Molybdenum disulfide in its stable 2H form is a stack of S–Mo–S sheets, with each molybdenum atom in a trigonal prism of sulfur. The Mo–Mo distances within a sheet tell this form from the distorted 1T′ form, where the molybdenum atoms draw together into zigzag chains. They therefore help to show whether a membrane of exfoliated flakes has really been converted.

An experienced practitioner would relax the bulk crystal with PBE+D3(BJ). Gradient-corrected functionals usually describe such covalent bonds well, whereas LDA tends to shorten them. Plain PBE, however, has almost no attraction between sheets, so the cell is poorly defined along the stacking axis; the D3 term supplies that attraction for almost no extra work per step. The non-local functionals rev-vdW-DF2 and optB86b-vdW treat dispersion through the electron density, and r2SCAN refines the description of bonding, both at a somewhat higher expected cost. Neither step should change a covalent distance much. PBE is kept as a check on how much the choice matters.

The measured distances come from "pH-dependent water permeability switching and its memory in 1T′ MoS₂ membranes" (2023, arXiv:2301.10195).

| quantity, as the paper describes it | measured | unit | conditions | method | source |
| --- | --- | --- | --- | --- | --- |
| bond length: Mo-S | 2.414 ± 0.007 | Å | – | Mo K-edge EXAFS fit | this paper |
| bond length: Mo-Mo nearest neighbour | 3.169 ± 0.006 | Å | – | Mo K-edge EXAFS fit | this paper |

The sample was a restacked film turned into 2H by annealing, and it was measured under ambient conditions. The uncertainties are errors of the fit, not scatter between samples. Coordination numbers were fixed at 6, which bears mainly on the amplitudes. The distances themselves rest on phase shifts calculated with FEFF 8, and EXAFS distances are commonly trusted to roughly 0.01–0.02 Å.

The VASP run below restarts from an already relaxed cell, so that the plane-wave basis matches the final volume. `GGA = PE` and `IVDW = 12` select PBE with D3(BJ), and `ISIF = 3` frees both cell and atoms.

Input file:

```
=== INCAR ===
SYSTEM = MoS2
ALGO = Normal
EDIFF = 1E-7
EDIFFG = -0.005
ENCUT = 600
GGA = PE
IBRION = 2
ISIF = 3
ISMEAR = 0
IVDW = 12
KPAR = 2
LASPH = .True.
LCHARG = .False.
LREAL = .False.
LWAVE = .False.
NELM = 80
NSW = 90
PREC = Accurate
SIGMA = 0.03
=== KPOINTS ===
k-points
0
Gamma
  12 12 3
  0 0 0
=== POSCAR ===
MoS2
1.0
    3.1487811847      0.0000000000     -0.0000000000
   -1.5743905923      2.7269244969      0.0000000000
    0.0000000000      0.0000000000     12.0885171618
  Mo              S
     2     4
Direct
     0.3333333332999970    0.6666666667000030    0.2500000000000000
     0.6666666667000030    0.3333333332999970    0.7500000000000000
     0.3333333332999970    0.6666666667000030    0.6205253139512723
     0.6666666667000030    0.3333333332999970    0.1205253139512724
     0.3333333332999970    0.6666666667000030    0.8794746860487277
     0.6666666667000030    0.3333333332999970    0.3794746860487276
=== PAW datasets ===
Mo_sv S (PBE set)
```

Run as:

```
mpirun -np 2 vasp_std > vasp.out
```

What it prints ([...] marks what is left out):

```
--- OSZICAR ---
N       E                     dE             d eps       ncg     rms          rms(c)
[...]
DAV:  16    -0.435454778250E+02    0.21694E-06   -0.11541E-06  2646   0.606E-03    0.661E-04
DAV:  17    -0.435454778919E+02   -0.66923E-07   -0.59963E-08  1941   0.151E-03
   1 F= -.46171808E+02 E0= -.46171808E+02  d E =-.461718E+02
--- OUTCAR ---
The static configuration has the point symmetry D_3d.
 Subroutine INISYM returns: Found 24 space group operations
 Found     38 irreducible k-points:
[...]
  in kB      -0.15355    -0.15355    -0.19342    -0.00000     0.00000     0.00000
  external pressure =       -0.17 kB  Pullay stress =        0.00 kB
[...]
 VOLUME and BASIS-vectors are now :
  energy-cutoff  :      600.00
  volume of cell :      103.80
      direct lattice vectors                 reciprocal lattice vectors
     3.148781185  0.000000000  0.000000000     0.317583198  0.183356745  0.000000000
    -1.574390592  2.726924497  0.000000000     0.000000000  0.366713490  0.000000000
     0.000000000  0.000000000 12.088517162     0.000000000  0.000000000  0.082723132
[...]
 POSITION                                       TOTAL-FORCE (eV/Angst)
     -0.00000      1.81795      3.02213        -0.000000      0.000000      0.000000
      1.57439      0.90897      9.06639         0.000000     -0.000000      0.000000
     -0.00000      1.81795      7.50123        -0.000000      0.000000     -0.001953
      1.57439      0.90897      1.45697         0.000000     -0.000000     -0.001953
     -0.00000      1.81795     10.63154        -0.000000      0.000000      0.001953
      1.57439      0.90897      4.58729         0.000000     -0.000000      0.001953
[...]
  FREE ENERGIE OF THE ION-ELECTRON SYSTEM (eV)
  free  energy   TOTEN  =       -46.1718077955 eV
  energy  without entropy=      -46.1718077955  energy(sigma->0) =      -46.17180780
[...]
 reached required accuracy - stopping structural energy minimisation
[...]
```

Time: 54 s of wall time (1.8 min of CPU time) on 2 MPI ranks of Intel Xeon 6975P-C (Granite Rapids), shared host; peak memory 0.32 GiB.

The run stops after one ionic step with the required accuracy reached and a pressure of only −0.17 kB. The Mo–Mo distance is the length of the first lattice vector; Mo–S is the distance between the first and fourth atoms in the position list. The preceding relaxation took 11 ionic steps and 11 min of CPU time. Its PBE counterpart took 30 steps and 27 min on a different processor, so the two times give no verdict on cost.

| quantity | unit | measured | PBE+D3(BJ): value, miss | PBE: value, miss |
| --- | --- | --- | --- | --- |
| Mo–S bond length | Å | 2.414 ± 0.007 | 2.399, −0.015 (−0.6 %) | 2.413, −0.001 (−0.1 %) |
| Mo–Mo nearest-neighbour distance | Å | 3.169 ± 0.006 | 3.149, −0.020 (−0.6 %) | 3.184, +0.015 (+0.5 %) |

PBE+D3(BJ) makes both distances too short, Mo–S by about twice the fit error and Mo–Mo by more than three times. PBE reproduces Mo–S but overshoots Mo–Mo by 0.015 Å, where PBE+D3(BJ) undershoots it by 0.020 Å. The numbers show that adding D3 shortens Mo–Mo by 0.035 Å. Theory suggests that its pair attraction also acts between atoms of the same sheet; relaxing an isolated sheet at this level would separate that effect from the pull of neighbouring sheets.

The calculations have static nuclei. Zero-point and thermal motion should lengthen these stiff bonds by roughly 0.1–0.2 %, which removes at most about a third of the PBE+D3(BJ) miss and worsens PBE's Mo–Mo. Restacking is a weak suspect: the paper's Mo–S distances stay between 2.409 and 2.418 Å across all its membranes, including a hydrated one with its layers 11.4 Å apart. The other three, the hydrated one among them, are 1T′ samples, however, so this evidence is indirect.

The reference matters more. The usual diffraction value of the in-plane lattice constant, recalled here, is 3.16 Å. Against that, PBE+D3(BJ) is about 0.01 Å short and PBE about 0.02 Å long, the reverse of their order against EXAFS. The database crystal used as the start has 3.169 Å, in line with the EXAFS fit, but its conditions are not stated. The Mo–Mo comparison therefore does not settle which of the two is better.

| quantity | level | computed | measured | computed − measured |
| --- | --- | --- | --- | --- |
| Mo–S bond length (Å) | PBE, coarse k mesh, 300 eV, fewer-electron or softer datasets where they exist | 2.411 | 2.414 ± 0.007 | −0.003 (−0.1 %) |
|  | LDA | 2.381 |  | −0.033 (−1.4 %) |
|  | PBEsol | 2.392 |  | −0.022 (−0.9 %) |
|  | r2SCAN | 2.407 |  | −0.007 (−0.3 %) |
|  | rev-vdW-DF2 | 2.409 |  | −0.005 (−0.2 %) |
|  | optB86b-vdW | 2.409 |  | −0.005 (−0.2 %) |
| Mo–Mo nearest-neighbour distance (Å) | PBE, coarse k mesh, 300 eV, fewer-electron or softer datasets where they exist | 3.178 | 3.169 ± 0.006 | +0.009 (+0.3 %) |
|  | LDA | 3.124 |  | −0.045 (−1.4 %) |
|  | PBEsol | 3.141 |  | −0.028 (−0.9 %) |
|  | r2SCAN | 3.185 |  | +0.016 (+0.5 %) |
|  | rev-vdW-DF2 | 3.168 |  | −0.001 (0.0 %) |
|  | optB86b-vdW | 3.167 |  | −0.002 (−0.1 %) |

The two non-local functionals fall within the fit error for both distances. LDA is short by more than the thermal allowance and the usual EXAFS uncertainty can cover. PBEsol, though gradient-corrected, gives both distances shorter still than PBE+D3(BJ), so belonging to that class does not by itself ensure good bond lengths. The coarse PBE run used a 300 eV cutoff and a 6×6×2 mesh, against 600 eV and 12×12×3 elsewhere, and fewer-electron or softer datasets where they exist, so its smaller Mo–Mo miss than that of full PBE is no sign of better physics. A relaxation with r2SCAN+rVV10 timed out and gives no result.

Dispersion matters far more between the sheets. Their spacing is 7.166 Å in PBE, 6.044 Å in PBE+D3(BJ) and 6.036–6.482 Å at the other levels with the finer settings, against about 6.2 Å in the database crystal used as the start (half its c axis of 12.32 Å). The two non-local functionals come nearest to that crystal, with 6.171 and 6.187 Å, while PBE+D3(BJ) is about 2 % short, so here too it is not the closest level. The membrane's own 6.4 Å is larger than the crystal's, as imperfect restacking would allow.

Against this EXAFS fit, PBE+D3(BJ) is good to 0.6 %, but rev-vdW-DF2 and optB86b-vdW came nearer on both distances, as did PBE with coarse settings, and so did full PBE and r2SCAN, though on Mo–Mo by less than the fit error. The misses of PBE+D3(BJ) themselves reach only the upper end of the usual EXAFS uncertainty, so this order is a loose one. For distances inside a sheet, the choice of PBE+D3(BJ) therefore brought no demonstrated gain.
